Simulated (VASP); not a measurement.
# Sr4Li3Sb4S12 (a cell with a defect) in VASP: further runs, part 3 of 3

VASP 6.6.1.

## (6) Single point, PBE

Input file INCAR:

```
  ALGO = Normal
  EDIFF = 1E-7
  ENCUT = 520
  GGA = PE
  ISIF = 2
  ISMEAR = -1
  LASPH = T
  LCHARG = F
  LREAL = Auto
  LWAVE = F
  NBANDS = 88
  NELECT = 142.0
  NELM = 100
  PREC = Accurate
  SIGMA = 0.05
```

Input file KPOINTS:

```
k-points
0
Gamma
  2 1 1
```

Input file POSCAR:

```
Sr4Li3Sb4S12
1.0
    6.0486000000      0.0000000000      0.0000000000
    0.0000000000     12.5725200000      0.0000000000
   -0.0439650000      0.0000000000      8.0997010000
Li Sr Sb S
3 4 4 12
Direct
    0.2356012555      0.6611721437      0.3424941242
    0.8148280238      0.2524314934      0.6452583867
    0.2213117008      0.6933693484      0.9490720707
    0.7976997529      0.5697823507      0.1106954442
    0.2675610728      0.1075758877      0.3586922530
    0.3155032238      0.3888241975      0.8859956682
    0.7245454644      0.9365186931      0.6638393195
    0.7577231597      0.9041862729      0.1151894372
    0.2367276779      0.4361257727      0.3678160465
    0.2406166457      0.0814395205      0.8710074606
    0.7058953679      0.5735127087      0.6523080296
    0.3744443361      0.8936315074      0.1106337135
    0.5975864957      0.3711905012      0.3107398656
    0.6137771561      0.1287888188      0.8459571532
    0.2657358928      0.6233436097      0.6466534999
    0.8448565934      0.7717068654      0.3229748851
    0.0765962655      0.3017692555      0.1842413689
    0.2165875228      0.2234158307      0.6471349992
    0.8605099288      0.7322636989      0.8297590244
    0.7475345403      0.0485185150      0.3465806948
    0.3410913431      0.5885375406      0.1461411971
    0.2143135481      0.9383162644      0.6572711758
    0.7793860512      0.4230655429      0.8596490167
```

Potentials or basis: VASP PAW PBE potentials, release 64 (Li_sv, Sr_sv, Sb, S).

Run with:

```sh
$ cat potpaw_PBE.64/Li_sv/POTCAR potpaw_PBE.64/Sr_sv/POTCAR potpaw_PBE.64/Sb/POTCAR potpaw_PBE.64/S/POTCAR > POTCAR
$ mpirun -np 1 vasp_std > vasp.out
```

OUTCAR:

```text
EDIFF = 1E-7
   ENCUT = 520
   GGA = PE
   ISIF = 2
   ISMEAR = -1
   LASPH = T
   LREAL = Auto
   NELECT = 142.0
   NELM = 100
   PREC = Accurate

 ion  position               nearest neighbor table
   1  0.236  0.661  0.342-  21 1.94  15 2.51   9 2.84   4 3.44
   2  0.815  0.252  0.645-  18 2.46  14 2.56
   3  0.221  0.693  0.949-  21 2.19  19 2.43  15 2.62   4 3.28
   4  0.798  0.570  0.111-  23 2.75  21 2.79  16 3.08  19 3.08  13 3.22   3 3.28  21 3.31   1 3.44
                            11 3.75   9 3.76  17 3.81   6 4.12   8 4.21   6 4.28   9 4.33  11 4.43
   5  0.268  0.108  0.359-  18 2.77  20 3.00  17 3.05  20 3.23  22 3.24  12 3.42  13 3.89  10 3.97
                             9 4.14  10 4.17   7 4.28   8 4.39   8 4.46   7 4.65
   6  0.316  0.389  0.886-  23 2.85  18 2.90  17 3.03  23 3.28  21 3.28  15 3.54  14 3.75  11 3.82
                            13 3.84  10 3.89   9 3.98   4 4.12   9 4.26   4 4.28
   7  0.725  0.937  0.664-  14 2.91  20 2.93  22 2.96  19 3.01  22 3.09  16 3.53   8 3.68  10 3.84
                            10 3.98   5 4.28   5 4.65
   8  0.758  0.904  0.115-  12 2.32  16 2.42  20 2.61  19 3.23   7 3.68   4 4.21   5 4.39   5 4.46

   9  0.237  0.436  0.368-  13 2.38  17 2.45  21 2.70   1 2.84  15 3.27   4 3.76   6 3.98   5 4.14
                             6 4.26   4 4.33
  10  0.241  0.081  0.871-  14 2.34  22 2.50  18 2.55  12 3.16   7 3.84   6 3.89   5 3.97   7 3.98
                             5 4.17
  11  0.706  0.574  0.652-  23 2.57  19 2.63  15 2.74   4 3.75   6 3.82   4 4.43
  12  0.374  0.894  0.111-   8 2.32  10 3.16   5 3.42
  13  0.598  0.371  0.311-   9 2.38   4 3.22   6 3.84   5 3.89
  14  0.614  0.129  0.846-  10 2.34   2 2.56   7 2.91   6 3.75
  15  0.266  0.623  0.647-   1 2.51   3 2.62  11 2.74   9 3.27   6 3.54
  16  0.845  0.772  0.323-   8 2.42   4 3.08   7 3.53
  17  0.077  0.302  0.184-   9 2.45   6 3.03   5 3.05   4 3.81
  18  0.217  0.223  0.647-   2 2.46  10 2.55   5 2.77   6 2.90
  19  0.861  0.732  0.830-   3 2.43  11 2.63   7 3.01   4 3.08   8 3.23
  20  0.748  0.049  0.347-   8 2.61   7 2.93   5 3.00   5 3.23
  21  0.341  0.589  0.146-   1 1.94   3 2.19   9 2.70   4 2.79   6 3.28   4 3.31
  22  0.214  0.938  0.657-  10 2.50   7 2.96   7 3.09   5 3.24
  23  0.779  0.423  0.860-  11 2.57   4 2.75   6 2.85   6 3.28

  LATTYP: Found a simple monoclinic cell.
 ALAT       =     6.0486000000
 B/A-ratio  =     2.0785834739
[... 195 lines left out ...]
  ---------------------------------------------------
  ext. energy  EPLUGINS =         0.00000000
  ---------------------------------------------------
  free energy    TOTEN  =       -95.96762279 eV

  energy without entropy =      -95.96761923  energy(sigma->0) =      -95.96762101

 E-fermi :   3.2613     XC(G=0):  -8.5321

 val. band max:        2.5808894315   @ k =   0.0000   0.0000   0.0000
 cond. band min:       3.9113992052   @ k =   0.5000   0.0000  -0.0000
 fundamental gap:      1.3305097736
 Fermi energy:         3.2612596370

 k-point     1 :       0.0000    0.0000    0.0000
  band No.  band energies     occupation
      1     -43.2590      2.00000
      2     -42.6926      2.00000
      3     -42.6799      2.00000
      4     -32.2746      2.00000
      5     -31.9211      2.00000
      6     -31.7436      2.00000
[... 75 lines left out ...]
     82       6.3749      0.00000
     83       6.4645      0.00000

 k-point     2 :       0.5000    0.0000   -0.0000
  band No.  band energies     occupation
      1     -43.2590      2.00000
      2     -42.6926      2.00000
      3     -42.6799      2.00000
      4     -32.2744      2.00000
      5     -31.9211      2.00000
      6     -31.7435      2.00000
[... 75 lines left out ...]
     82       6.2314      0.00000
     83       6.4820      0.00000
 [bands above 83 left out]

------------------------ aborting loop because EDIFF is reached ----------------------------------------

  FORCE on cell =-STRESS in cart. coord.  units (eV):
  Direction    XX          YY          ZZ          XY          YZ          ZX
  --------------------------------------------------------------------------------------
  -------------------------------------------------------------------------------------
  Total       14.6715373      5.5348014     11.9388668     -0.6111804      2.0751168      1.2387508
  in kB       38.1627810     14.3968155     31.0547117     -1.5897682      5.3976776      3.2221693
  external PRESSURE =      27.8714361 kB  Pullay stress =       0.0000000 kB

 VOLUME and BASIS-vectors are now :
 -----------------------------------------------------------------------------
  energy-cutoff  :      520.00
  volume of cell :      615.95
      direct lattice vectors                 reciprocal lattice vectors
     6.048600000  0.000000000  0.000000000     0.165327514  0.000000000  0.000897394
     0.000000000 12.572520000  0.000000000     0.000000000  0.079538549  0.000000000
    -0.043965000  0.000000000  8.099701000     0.000000000  0.000000000  0.123461348

 POSITION                                       TOTAL-FORCE (eV/Angst)
 -----------------------------------------------------------------------------------
      1.41000      8.31260      2.77410        -0.907908      2.184881      2.549226
      4.90020      3.17370      5.22640        -0.189166      0.082683     -0.002535
      1.29690      8.71740      7.68720         0.091118      0.927398     -0.977693
      4.82010      7.16360      0.89660         0.382402      0.359810      0.961587
      1.60260      1.35250      2.90530        -0.127433     -0.601063     -0.558654
      1.86940      4.88850      7.17630        -0.545475     -0.071396      0.447827
[... 15 lines left out ...]
      1.26740     11.79700      5.32370         0.210878      0.706992      0.202303
      4.67640      5.31900      6.96290         0.153265      0.186301     -1.199626
 -----------------------------------------------------------------------------------
    total drift:                               -0.007857     -0.002128      0.002834

  FREE ENERGIE OF THE ION-ELECTRON SYSTEM (eV)
  ---------------------------------------------------
  free  energy   TOTEN  =       -95.9676227869 eV

  energy  without entropy=      -95.9676192334  energy(sigma->0) =      -95.96762101
```

stdout:

```text
POSCAR found type information on POSCAR LiSrSbS
 POSCAR found :  4 types and      23 ions
 scaLAPACK will be used
 LDA part: xc-table for (Slater+PW92), standard interpolation
 POSCAR, INCAR and KPOINTS ok, starting setup
 FFT: planning ... GRIDC
 FFT: planning ... GRID_SOFT
 FFT: planning ... GRID
 WAVECAR not read
 entering main loop
 the old and the new charge density differ
 old charge density:   141.00000 new  142.00000
    0.353E+01
```

Run time: 3.4 min. Hardware: 1 thread of Intel Xeon Platinum 8488C (Sapphire Rapids), shared host; peak memory 0.6 GiB.

What came out:

| Property | Result |
| --- | --- |
| Free energy | -95.9676 eV |
| Largest force | 3.478 eV/Å |

Forces in eV/Å, atoms in the order of the input:
```
Li  -0.908  2.185  2.549
Li  -0.189  0.083 -0.003
Li   0.091  0.927 -0.978
Sr   0.382  0.360  0.962
Sr  -0.127 -0.601 -0.559
Sr  -0.545 -0.071  0.448
Sr  -0.100 -0.394 -0.455
Sb   0.749  0.927  0.848
Sb  -0.095 -0.736 -0.607
Sb  -0.516 -0.963 -0.369
Sb  -0.207  0.816 -0.026
S   -1.278 -0.106 -0.201
S    0.667  0.038  0.589
S    1.640  0.170  0.361
S    1.726 -0.630  0.811
S    0.217 -0.802  0.258
S   -0.049  0.187 -0.298
S   -1.019  1.048 -0.026
S   -0.934 -1.293 -0.049
S    0.413 -0.177 -0.286
S   -0.283 -1.862 -1.972
S    0.211  0.707  0.202
S    0.153  0.186 -1.200
```

Caveat: the k points lie up to 0.78 Å⁻¹ apart; the cell carries a net charge on a neutralising background, which shifts energy and pressure; the cell is charged against a uniform background, so pressure and absolute levels hang on convention; the cutoff is under 1.25 times the usual one of these potentials, so pressure, stress and relaxed cells hold a basis-set (Pulay) error; the atoms stand as in a frame of molecular dynamics; spin-orbit coupling is left out, which moves the levels of the heavy elements.

## (7) Single point, PBE

Input file INCAR:

```
SYSTEM = Sr4Li3Sb4S12
  PREC = Accurate
  ENCUT = 520
  EDIFF = 1E-6
  ISMEAR = -1
  SIGMA = 0.05
  LREAL = Auto
  LASPH = .TRUE.
  NELM = 80
  ALGO = Normal
  ISIF = 2
  LWAVE = .FALSE.
  LCHARG = .FALSE.
  GGA = PE
  NBANDS = 88
  NELECT = 142.0
```

Input file KPOINTS:

```
regular mesh
0
G
  2 1 1
  0 0 0
```

Input file POSCAR:

```
Sr4Li3Sb4S12
1.0
    6.0486000000      0.0000000000      0.0000000000
    0.0000000000     12.5725200000      0.0000000000
   -0.0439650000      0.0000000000      8.0997010000
Li Sr Sb S
3 4 4 12
Direct
    0.1027853323      0.7708955722      0.4778201072
    0.7024558650      0.2735967014      0.5703296949
    0.2907823493      0.7743952684      0.8376235123
    0.7830120357      0.5695437351      0.0893119388
    0.2564177568      0.1005446800      0.3654826271
    0.2919213698      0.3835110225      0.9101694001
    0.7519311146      0.9276899142      0.6785065276
    0.7539101619      0.9094517249      0.1296714533
    0.2664236402      0.4290388880      0.3682481613
    0.2892572082      0.0898149297      0.8666245828
    0.6794021342      0.5678018408      0.6171215456
    0.3511550117      0.9253832963      0.1181895480
    0.6714951358      0.3969609911      0.3344814827
    0.6783639543      0.1498824420      0.8473152281
    0.3123133892      0.5812359018      0.7087175193
    0.7525673168      0.7545663081      0.3179500083
    0.0871216087      0.2975378047      0.1743150766
    0.1309899998      0.2359113368      0.6483819588
    0.7899543587      0.7276981862      0.8283392189
    0.8321486855      0.0372479026      0.3396915516
    0.2359541859      0.5851094291      0.1658703204
    0.2504902248      0.9378549408      0.6713334233
    0.7557451966      0.4245926831      0.7915477374
```

Run with:

```sh
$ cat potpaw_PBE.64/Li_sv/POTCAR potpaw_PBE.64/Sr_sv/POTCAR potpaw_PBE.64/Sb/POTCAR potpaw_PBE.64/S/POTCAR > POTCAR
$ mpirun -np 1 vasp_std > vasp.out
```

Wall time 2.9 min (1 thread of Intel Xeon Platinum 8488C (Sapphire Rapids), shared host); peak memory 0.61 GiB.

The run converged. Its results:

```yaml
Free_energy: -96.8475 eV
Largest_force: 1.699 eV/Å
```

Forces in eV/Å, atoms in the order of the input:
```
Li   0.091 -0.434 -0.340
Li   0.448  0.119  0.468
Li  -0.004 -0.360  0.346
Sr  -0.622 -0.015  0.142
Sr   0.825  0.379 -0.024
Sr   0.146  0.492 -0.893
Sr  -0.085  0.678 -0.250
Sb  -0.242 -0.677 -0.224
Sb  -0.514  0.343 -0.448
Sb  -0.195  1.007  0.155
Sb   0.874  1.357 -0.532
S    0.091 -0.005  0.051
S   -0.786 -0.261 -0.036
S   -0.870 -0.726 -0.556
S   -1.267  0.752 -0.158
S    0.298  0.622  0.463
S    0.471 -0.493  0.818
S    0.838 -0.539  0.029
S    0.122 -0.307 -0.312
S   -1.194  0.148  0.864
S    0.769 -0.816  0.136
S    0.167 -0.517 -0.880
S    0.641 -0.748  1.179
```

Levels at points of the mesh, in eV from the Fermi level:
```
           k point  band 68  band 69  band 70  band 71  band 72  band 73  band 74  band 75
(0.00, 0.00, 0.00)    -1.41    -1.27    -1.10    -0.80     1.04     1.34     1.61     1.66
(0.50, 0.00, 0.00)    -1.46    -1.35    -1.10    -0.88     0.79     0.95     1.31     1.33
```

Caveat: the k points lie up to 0.78 Å⁻¹ apart; the cell carries a net charge on a neutralising background, which shifts energy and pressure; the cell is charged against a uniform background, so pressure and absolute levels hang on convention; the cutoff is under 1.25 times the usual one of these potentials, so pressure, stress and relaxed cells hold a basis-set (Pulay) error; the atoms stand as in a frame of molecular dynamics; spin-orbit coupling is left out, which moves the levels of the heavy elements.
